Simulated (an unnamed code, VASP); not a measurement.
## BaTaCuO5: VASP beside the unnamed code

```
Ta Ba Cu O
1.0
     3.80533    0.00000    0.00000
     0.00000    3.80533    0.00000
     0.00000    0.00000    9.17285
Ta Ba Cu O
1 1 1 5
Direct
  0.99980 0.99232 0.71204
  0.50447 0.50387 0.02879
  0.00944 0.99081 0.27525
  0.99999 0.99328 0.91152
  0.00165 0.49228 0.23984
  0.49737 0.00746 0.23662
  0.01202 0.49587 0.66602
  0.49296 0.99388 0.66659
```

Change from the starting cell: atoms moved at random, drawn with an rms of 0.05 Å.

Alike in both runs: task single point; functional PBE; k mesh 7 × 7 × 3; occupations fermi-dirac, width 0.05 eV; no spin polarisation.

```csv
,VASP,unnamed code
version,VASP 6.6.1,unnamed code
potentials or method,"VASP PAW PBE potentials, release 64 (Ta_pv, Ba_sv, Cu, O)",unnamed-code PAW
plane-wave cutoff (eV),520,420
valence electrons in the cell,62,72
```

```csv
,VASP,unnamed code,unnamed code less VASP
gap on the k mesh at the Fermi level (eV),none,none,-
pressure (GPa),0.7,-0.4,-1.13
largest component of the traceless stress (GPa),1.12,1.24,+0.116
rms of the force components (eV/Å),0.454,0.420,-0.0343
```

Atom by atom the forces differ by 0.069 eV/Å (rms over components). A gap of «none» marks a metal or a gap that the smearing closes. The two sets of potentials don't hold the same shells in valence.

Caveats: the run has no spin polarisation; semilocal functionals often make such compounds metallic where correlation or magnetic order opens a gap, which also shifts bond lengths; the pressure holds a Pulay correction of +0.5 GPa for the finite cutoff (unnamed code). The runs have no spin-orbit coupling, so splittings on Ba, Ta are missing.

How long it took:

- unnamed code: 14 s of wall time on 4 threads of an Arm Neoverse V1, started by `dft run input.yaml --threads 4 --pin off --max-ram 10240MiB --backend cpu --events-out ev --progress --plain --runs-dir out`.

Each time is that of a single run on a shared host, so it is rough. A time includes anything else that the run computed. The unnamed code was a development build. These times show the scale of the cost.
